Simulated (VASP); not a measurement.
**Li3Zn: single point with r2SCAN**

The system is Li3Zn.

```
Li Zn
1.0
     0.00000    3.17185    3.17185
     3.17185    0.00000    3.17185
     3.17185    3.17185    0.00000
Li Zn
3 1
Direct
  0.25000 0.25000 0.25000
  0.75000 0.75000 0.75000
  0.50000 0.50000 0.50000
  0.00000 0.00000 0.00000
```

```yaml
Program: VASP 6.6.1
Task: single point
Functional: r2SCAN
Potentials_or_basis: VASP PAW PBE potentials, release 64 (Li_sv, Zn)
Cutoff: 830 eV
k_mesh: 6 × 6 × 6
Occupations: fermi-dirac, width 0.05 eV
Spin: no spin polarisation
Dipole_correction: no
Further_INCAR_settings: ALGO = Normal; EDIFF = 1e-06; NBANDS = 18
```

| Quantity | Value |
| --- | --- |
| Pressure | 0.3 GPa |
| Band gap on the k mesh | zero (an odd number of electrons rules out a gap without spin polarisation) |

Levels at points of the mesh, in eV from the Fermi level:
| k point | band 8 | band 9 | band 10 | band 11 | band 12 | band 13 |
| --- | --- | --- | --- | --- | --- | --- |
| (0.00, 0.00, 0.00) | -7.20 | -6.21 | 3.35 | 3.35 | 3.35 | 4.44 |
| (0.50, 0.00, 0.00) | -7.19 | -4.62 | -2.53 | 2.32 | 2.32 | 3.42 |
| (0.50, 0.50, 0.00) | -7.18 | -3.92 | -1.81 | -0.32 | -0.32 | 2.57 |

Wall time 100 s on 1 thread of Intel(R) Xeon(R) Platinum 8488C (Sapphire Rapids), on a shared host, peak memory 0.3 GiB.

Caveat: the PAW data sets were made with another functional, which shifts forces and pressure a little.
